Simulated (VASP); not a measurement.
Here is a VASP 6.6.1 calculation.

INCAR

```
SYSTEM = BaAlSiH
  PREC = Accurate
  ENCUT = 520
  EDIFF = 1E-7
  ISMEAR = 0
  SIGMA = 0.05
  LREAL = .FALSE.
  LASPH = .TRUE.
  NELM = 100
  ALGO = Normal
  ISIF = 2
  LWAVE = .FALSE.
  LCHARG = .FALSE.
  NBANDS = 17
```

Contents of KPOINTS:

```
Automatic mesh
0
G
  9 9 6
  0 0 0
```

Contents of POSCAR:

```
BaAlSiH
1.0
    4.3342275204      0.0000000000      0.0000000000
   -2.1671137602      3.7535511384      0.0000000000
    0.0000000000      0.0000000000      5.2625520000
Ba Al Si H
1 1 1 1
Direct
    1.0000000000      0.0000000000      0.0004360000
    0.6666666667      0.3333333333      0.4652480000
    0.3333333333      0.6666666667      0.5423070000
    0.6666666667      0.3333333333      0.1349100000
```

Potentials or basis: VASP PAW LDA potentials, release 64 (Ba_sv, Al, Si, H).

The run is started by

```console
$ cat potpaw_LDA.64/Ba_sv/POTCAR potpaw_LDA.64/Al/POTCAR potpaw_LDA.64/Si/POTCAR potpaw_LDA.64/H/POTCAR > POTCAR
$ mpirun -np 1 vasp_std > vasp.out
```

Q: What does it give for the pressure?

A: -3.1 GPa.

Q: What does it give for the largest force?

A: 0.081 eV/Å.

Q: Predict the band gap on the k mesh.

A: 0.62 eV, indirect (least direct gap 1.15 eV).

Forces in eV/Å, atoms in the order of the input:
```
Ba   0.000  0.000  0.028
Al   0.000  0.000  0.037
Si   0.000  0.000  0.016
H    0.000  0.000 -0.081
```

Caveat: spin-orbit coupling is left out, which moves the levels of the heavy elements; an odd mesh through Γ misses points on the zone boundary, where band edges often lie.

The LDA single point behind this (4 atoms in its input) needed 57 s of wall time on one MPI rank of Intel Xeon Platinum 8488C (Sapphire Rapids). The host was shared, so the time is rough.
